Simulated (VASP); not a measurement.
# Band gap of TeO2: cutoff, mesh and cell, part 2 of 2

How far does the LDA gap of TeO2 depend on cutoff, mesh and cell? The starting structure is a measured crystal structure from the Crystallography Open Database. The atoms were first relaxed with LDA in that cell, in a run that isn't shown, and the relaxed structure is the one below.

VASP 6.6.1.

Results so far: reference 2.880 eV; cell and atoms relaxed by LDA 2.919 eV.

### Step 4. Bands with no band path

Level of this step: LDA; plane waves and PAW (Te, O) (VASP).

Against step 2 the input has no band path (also changed: NBANDS).

Contents of INCAR:

```
SYSTEM = TeO2
PREC = Accurate
ENCUT = 460
EDIFF = 1E-06
NELM = 100
ISMEAR = 0
SIGMA = 0.03
LREAL = .FALSE.
ALGO = Normal
GGA = CA
NBANDS = 48
LORBIT = 11
LWAVE = .FALSE.
LCHARG = .FALSE.
KPAR = 8
NCORE = 2
LASPH = .TRUE.
```

Contents of POSCAR:

```
TeO2
1.0
    4.8082000000      0.0000000000      0.0000000000
    0.0000000000      4.8082000000      0.0000000000
    0.0000000000      0.0000000000      7.6120000000
Te O
4 8
Direct
    0.5234175013      0.4765824987      0.7500000000
    0.9765824987      0.9765824987      0.5000000000
    0.4765824987      0.5234175013      0.2500000000
    0.0234175013      0.0234175013      0.0000000000
    0.2547656940      0.1401051468      0.8108979313
    0.3598948532      0.7547656940      0.0608979313
    0.7452343060      0.8598948532      0.3108979313
    0.6401051468      0.2452343060      0.5608979313
    0.7547656940      0.3598948532      0.9391020687
    0.8598948532      0.7452343060      0.6891020687
    0.2452343060      0.6401051468      0.4391020687
    0.1401051468      0.2547656940      0.1891020687
```

Contents of KPOINTS:

```
Automatic mesh
0
Gamma
4 4 4
0 0 0
```

The projector-augmented-wave data sets are Te and O (LDA family, release 64).

Command:

```sh
$ mpirun -np 16 vasp_std
```

The log of the run:

```text
[... set-up lines as in an earlier step ...]
 entering main loop
       N       E                     dE             d eps       ncg     rms          rms(c)
DAV:   1     0.422736582485E+03    0.42274E+03   -0.33018E+04  1728   0.124E+03
DAV:   2    -0.528060224110E+02   -0.47554E+03   -0.46219E+03  2192   0.278E+02
DAV:   3    -0.879843656914E+02   -0.35178E+02   -0.34755E+02  2032   0.819E+01
DAV:   4    -0.885182680579E+02   -0.53390E+00   -0.53236E+00  2048   0.109E+01
[...]
DAV:  14    -0.736842668469E+02   -0.34119E-05   -0.44382E-05  1928   0.264E-02    0.104E-01
DAV:  15    -0.736842676902E+02   -0.84328E-06   -0.12932E-05  1888   0.174E-02    0.106E-01
DAV:  16    -0.736842669389E+02    0.75130E-06   -0.10532E-06   904   0.561E-03
   1 F= -.73684267E+02 E0= -.73684267E+02  d E =-.844606E-12
```

The job ended after 8.2 s (16 MPI ranks of Intel Xeon 6975P-C (Granite Rapids), shared host; peak memory 3.3 GiB; 1.7 min of CPU time).

From OUTCAR (step 4):

```text
  Total       -3.3429809     -3.3429809     -5.5271581      0.0000000      0.0000000     -0.0000000
  in kB      -30.4355143    -30.4355143    -50.3209279      0.0000000      0.0000000     -0.0000000
  external PRESSURE =     -37.0639855 kB  Pullay stress =       0.0000000 kB

 POSITION                                       TOTAL-FORCE (eV/Angst)
 -----------------------------------------------------------------------------------
      2.51670      2.29150      5.70900        -0.011097      0.011097      0.000000
      4.69560      4.69560      3.80600         0.011097      0.011097      0.000000
      2.29150      2.51670      1.90300         0.011097     -0.011097     -0.000000
      0.11260      0.11260      0.00000        -0.011097     -0.011097      0.000000
      1.22496      0.67365      6.17256         0.002199      0.004075      0.005076
      1.73045      3.62906      0.46356        -0.004075      0.002199      0.005076
      3.58324      4.13455      2.36656        -0.002199     -0.004075      0.005076
      3.07775      1.17914      4.26956         0.004075     -0.002199      0.005076
      3.62906      1.73045      7.14844         0.002199     -0.004075     -0.005076
      4.13455      3.58324      5.24544        -0.004075     -0.002199     -0.005076
      1.17914      3.07775      3.34244        -0.002199      0.004075     -0.005076
      0.67365      1.22496      1.43944         0.004075      0.002199     -0.005076
 -----------------------------------------------------------------------------------
    total drift:                                0.000000     -0.000000     -0.000000

  FREE ENERGIE OF THE ION-ELECTRON SYSTEM (eV)
  ---------------------------------------------------
  free  energy   TOTEN  =       -73.6842669389 eV

  energy  without entropy=      -73.6842669389  energy(sigma->0) =      -73.68426694

[... 1 part as in an earlier step ...]

[... 2 further parts left out ...]
[key lines of the parts left out:]
E-fermi :   4.7915
```

With no band path the gap is 2.949 eV, +0.070 eV from the reference, read on the mesh alone.

### Step 5. Bands with a cutoff of 640 eV

Against step 2 the input has ENCUT = 640.

INCAR, as its differences from that of step 4:

```diff
@@ -2,3 +2,3 @@
 PREC = Accurate
-ENCUT = 460
+ENCUT = 640
 EDIFF = 1E-06
@@ -10,3 +10,3 @@
 GGA = CA
-NBANDS = 48
+NBANDS = 64
 LORBIT = 11
```

POSCAR is that of step 4.

KPOINTS is that of step 4.

Contents of KPOINTS_OPT:

```
Line mode
8
Line-mode
Reciprocal
  0.00000000   0.00000000   0.00000000 GAMMA
  0.00000000   0.50000000   0.00000000 X

  0.00000000   0.50000000   0.00000000 X
  0.50000000   0.50000000   0.00000000 M

  0.50000000   0.50000000   0.00000000 M
  0.00000000   0.00000000   0.00000000 GAMMA

  0.00000000   0.00000000   0.00000000 GAMMA
  0.00000000   0.00000000   0.50000000 Z

  0.00000000   0.00000000   0.50000000 Z
  0.00000000   0.50000000   0.50000000 R

  0.00000000   0.50000000   0.50000000 R
  0.50000000   0.50000000   0.50000000 A

  0.50000000   0.50000000   0.50000000 A
  0.00000000   0.00000000   0.50000000 Z

  0.00000000   0.50000000   0.00000000 X
  0.00000000   0.50000000   0.50000000 R

  0.50000000   0.50000000   0.00000000 M
  0.50000000   0.50000000   0.50000000 A
```

Command:

```sh
$ mpirun -np 16 vasp_std
```

The log of the run:

```text
[... set-up lines as in an earlier step ...]
 entering main loop
       N       E                     dE             d eps       ncg     rms          rms(c)
DAV:   1     0.432816779807E+03    0.43282E+03   -0.38468E+04  2304   0.121E+03
DAV:   2    -0.528423851063E+02   -0.48566E+03   -0.46150E+03  2880   0.252E+02
DAV:   3    -0.881673679471E+02   -0.35325E+02   -0.34866E+02  2792   0.665E+01
DAV:   4    -0.885505963414E+02   -0.38323E+00   -0.38298E+00  2624   0.770E+00
[...]
DAV:  14    -0.736954931531E+02   -0.25573E-05   -0.36364E-05  2568   0.201E-02    0.596E-02
DAV:  15    -0.736954877429E+02    0.54102E-05   -0.18776E-05  2656   0.191E-02    0.920E-02
DAV:  16    -0.736954882808E+02   -0.53792E-06   -0.21400E-06  1904   0.491E-03
   1 F= -.73695488E+02 E0= -.73695488E+02  d E =-.788895E-19
 Start KPOINTS_OPT (optional k-point list driver)
k-point batch [1-18\72]
       N       E                     dE             ncg
DAV:   1     0.605095794695E+04   -0.20700E+05     2304
DAV:   2    -0.227712933861E+04   -0.83281E+04     2848
DAV:   3    -0.289651063064E+04   -0.61938E+03     2824
DAV:   4    -0.290431296563E+04   -0.78023E+01     2656
DAV:   5    -0.290445637160E+04   -0.14341E+00     2824
DAV:   6    -0.290446008462E+04   -0.37130E-02     2696
DAV:   7    -0.290446022051E+04   -0.13590E-03     2808
DAV:   8    -0.290446022567E+04   -0.51533E-05     2256
DAV:   9    -0.290446022590E+04   -0.23337E-06     1688
[...]
k-point batch [55-72\72]
       N       E                     dE             ncg
DAV:   1     0.600023439224E+04   -0.28638E+05     2304
DAV:   2    -0.227036573833E+04   -0.82706E+04     2888
DAV:   3    -0.288584693165E+04   -0.61548E+03     2856
DAV:   4    -0.289352287815E+04   -0.76759E+01     2664
DAV:   5    -0.289366594729E+04   -0.14307E+00     2824
DAV:   6    -0.289366964523E+04   -0.36979E-02     2696
DAV:   7    -0.289366977870E+04   -0.13347E-03     2776
DAV:   8    -0.289366978346E+04   -0.47689E-05     2232
DAV:   9    -0.289366978368E+04   -0.21088E-06     1608
```

Elapsed: 45 s, on 16 MPI ranks; peak memory 5.8 GiB; 9.4 min of CPU time.

From OUTCAR (step 5):

```text
  Total       -2.8701786     -2.8701786     -5.1119263      0.0000000      0.0000000      0.0000000
  in kB      -26.1309783    -26.1309783    -46.5405318      0.0000000      0.0000000      0.0000000
  external PRESSURE =     -32.9341628 kB  Pullay stress =       0.0000000 kB

 POSITION                                       TOTAL-FORCE (eV/Angst)
 -----------------------------------------------------------------------------------
      2.51670      2.29150      5.70900        -0.006285      0.006285     -0.000000
      4.69560      4.69560      3.80600         0.006285      0.006285      0.000000
      2.29150      2.51670      1.90300         0.006285     -0.006285     -0.000000
      0.11260      0.11260      0.00000        -0.006285     -0.006285      0.000000
      1.22496      0.67365      6.17256         0.000322      0.003993      0.007492
      1.73045      3.62906      0.46356        -0.003993      0.000322      0.007492
      3.58324      4.13455      2.36656        -0.000322     -0.003993      0.007492
      3.07775      1.17914      4.26956         0.003993     -0.000322      0.007492
      3.62906      1.73045      7.14844         0.000322     -0.003993     -0.007492
      4.13455      3.58324      5.24544        -0.003993     -0.000322     -0.007492
      1.17914      3.07775      3.34244        -0.000322      0.003993     -0.007492
      0.67365      1.22496      1.43944         0.003993      0.000322     -0.007492
 -----------------------------------------------------------------------------------
    total drift:                               -0.000000      0.000000      0.000000

  FREE ENERGIE OF THE ION-ELECTRON SYSTEM (eV)
  ---------------------------------------------------
  free  energy   TOTEN  =       -73.6954882808 eV

  energy  without entropy=      -73.6954882808  energy(sigma->0) =      -73.69548828

[... 1 part as in an earlier step ...]

[... 2 further parts left out ...]
[key lines of the parts left out:]
E-fermi :   4.8357
```

With a cutoff of 640 eV the gap is 2.880 eV, +0.001 eV from the reference.

### Step 6. Bands with a 6×6×4 mesh

Against step 2 the input has a 6×6×4 mesh (also changed: KPAR and NCORE).

INCAR, as its differences from that of step 5:

```diff
@@ -2,3 +2,3 @@
 PREC = Accurate
-ENCUT = 640
+ENCUT = 460
 EDIFF = 1E-06
@@ -14,4 +14,3 @@
 LCHARG = .FALSE.
-KPAR = 8
-NCORE = 2
+KPAR = 16
 LASPH = .TRUE.
```

POSCAR is that of step 5.

Contents of KPOINTS:

```
Automatic mesh
0
Gamma
6 6 4
0 0 0
```

KPOINTS_OPT is that of step 5.

Command:

```sh
$ mpirun -np 16 vasp_std
```

The log of the run:

```text
[banner, memory and clock lines left out]
running   16 mpi-ranks, on    1 nodes
[...]
|                                                                             |
|           W    W    AA    RRRRR   N    N  II  N    N   GGGG   !!!           |
|           W    W   A  A   R    R  NN   N  II  NN   N  G    G  !!!           |
|           W    W  A    A  R    R  N N  N  II  N N  N  G       !!!           |
|           W WW W  AAAAAA  RRRRR   N  N N  II  N  N N  G  GGG   !            |
|           WW  WW  A    A  R   R   N   NN  II  N   NN  G    G                |
|           W    W  A    A  R    R  N    N  II  N    N   GGGG   !!!           |
|                                                                             |
|     For optimal performance we recommend to set                             |
|       NCORE = 2 up to number-of-cores-per-socket                            |
|     NCORE specifies how many cores store one orbital (NPAR=cpu/NCORE).      |
|     This setting can greatly improve the performance of VASP for DFT.       |
[...]
1 F= -.73684028E+02 E0= -.73684028E+02  d E =-.302180E-29
 Start KPOINTS_OPT (optional k-point list driver)
k-point batch [1-30\72]
       N       E                     dE             ncg
DAV:   1     0.765378905925E+04   -0.21297E+05     3840
DAV:   2    -0.405703718921E+04   -0.11711E+05     4872
DAV:   3    -0.484873247572E+04   -0.79170E+03     4608
DAV:   4    -0.485769808170E+04   -0.89656E+01     4408
DAV:   5    -0.485787716960E+04   -0.17909E+00     4648
DAV:   6    -0.485788228379E+04   -0.51142E-02     4472
DAV:   7    -0.485788247873E+04   -0.19495E-03     4640
DAV:   8    -0.485788248576E+04   -0.70271E-05     3688
DAV:   9    -0.485788248608E+04   -0.32035E-06     2688
[...]
k-point batch [61-72\72]
       N       E                     dE             ncg
DAV:   1     0.303343409633E+05   -0.18670E+05     1536
DAV:   2     0.255305048544E+05   -0.48038E+04     1976
DAV:   3     0.252042541442E+05   -0.32625E+03     1872
DAV:   4     0.252004254205E+05   -0.38287E+01     1792
DAV:   5     0.252003484070E+05   -0.77013E-01     1864
DAV:   6     0.252003463385E+05   -0.20686E-02     1824
DAV:   7     0.252003462627E+05   -0.75782E-04     1800
DAV:   8     0.252003462597E+05   -0.29594E-05     1480
DAV:   9     0.252003462596E+05   -0.13452E-06     1016
```

It took 34 s on 16 MPI ranks; peak memory 8.1 GiB; 7.1 min of CPU time.

OUTCAR, selected parts (step 6):

```text
  Total       -3.3464648     -3.3464648     -5.5236823     -0.0000000      0.0000000      0.0000000
  in kB      -30.4672334    -30.4672334    -50.2892833     -0.0000000      0.0000000      0.0000000
  external PRESSURE =     -37.0745834 kB  Pullay stress =       0.0000000 kB

 POSITION                                       TOTAL-FORCE (eV/Angst)
 -----------------------------------------------------------------------------------
      2.51670      2.29150      5.70900        -0.011254      0.011254     -0.000000
      4.69560      4.69560      3.80600         0.011254      0.011254     -0.000000
      2.29150      2.51670      1.90300         0.011254     -0.011254     -0.000000
      0.11260      0.11260      0.00000        -0.011254     -0.011254     -0.000000
      1.22496      0.67365      6.17256         0.002252      0.004422      0.004620
      1.73045      3.62906      0.46356        -0.004422      0.002252      0.004620
      3.58324      4.13455      2.36656        -0.002252     -0.004422      0.004620
      3.07775      1.17914      4.26956         0.004422     -0.002252      0.004620
      3.62906      1.73045      7.14844         0.002252     -0.004422     -0.004620
      4.13455      3.58324      5.24544        -0.004422     -0.002252     -0.004620
      1.17914      3.07775      3.34244        -0.002252      0.004422     -0.004620
      0.67365      1.22496      1.43944         0.004422      0.002252     -0.004620
 -----------------------------------------------------------------------------------
    total drift:                                0.000000     -0.000000     -0.000000

  FREE ENERGIE OF THE ION-ELECTRON SYSTEM (eV)
  ---------------------------------------------------
  free  energy   TOTEN  =       -73.6840280064 eV

  energy  without entropy=      -73.6840280064  energy(sigma->0) =      -73.68402801

[... 1 part as in an earlier step ...]

[... 2 further parts left out ...]
[key lines of the parts left out:]
E-fermi :   4.9516
```

With a 6×6×4 mesh the gap is 2.893 eV, +0.013 eV from the reference.

### Step 7. The runs compared

```csv
run,gap (eV),change (eV),core minutes
reference,2.88,-,9.33
cell and atoms relaxed by LDA,2.919,0.04,7.47
no band path,2.949,0.07,2.19
a cutoff of 640 eV,2.88,0.001,12.0
a 6×6×4 mesh,2.893,0.013,9.07
```

Core minutes are wall time times ranks of the run shown, on a shared host.

### Step 8. Results

| Property | Result |
| --- | --- |
| reference gap | 2.880 eV |
| gap with cell and atoms relaxed by LDA | 2.919 eV |
| gap with no band path | 2.949 eV |
| gap with a cutoff of 640 eV | 2.880 eV |
| gap with a 6×6×4 mesh | 2.893 eV |

In words: Among the runs that read a gap along the path, the one with cell and atoms relaxed by LDA moves it most, by +0.040 eV. On finer settings it changes by +0.001 eV with a cutoff of 640 eV and +0.013 eV with a 6×6×4 mesh, not denser along every axis. Read on the mesh alone, without a band path, the gap comes out +0.070 eV from the reference: such a gap is an upper bound, and here at least one band edge lies off the mesh points. The functional's own error isn't tested here. Further runs on this material are not shown.

[Lines on the potential files, build, host, timing and source positions are cut from VASP's logs without a mark.]

[Logs are printed without paths, hosts, clocks, repeated set-up lines and the standing remarks that a program may print on its own settings, such as how far it seeks lower states.]

[Hosts, paths, dates, database ids (printed as entryN), source tags and the programs' standing remarks are cut or masked in the printed files.]
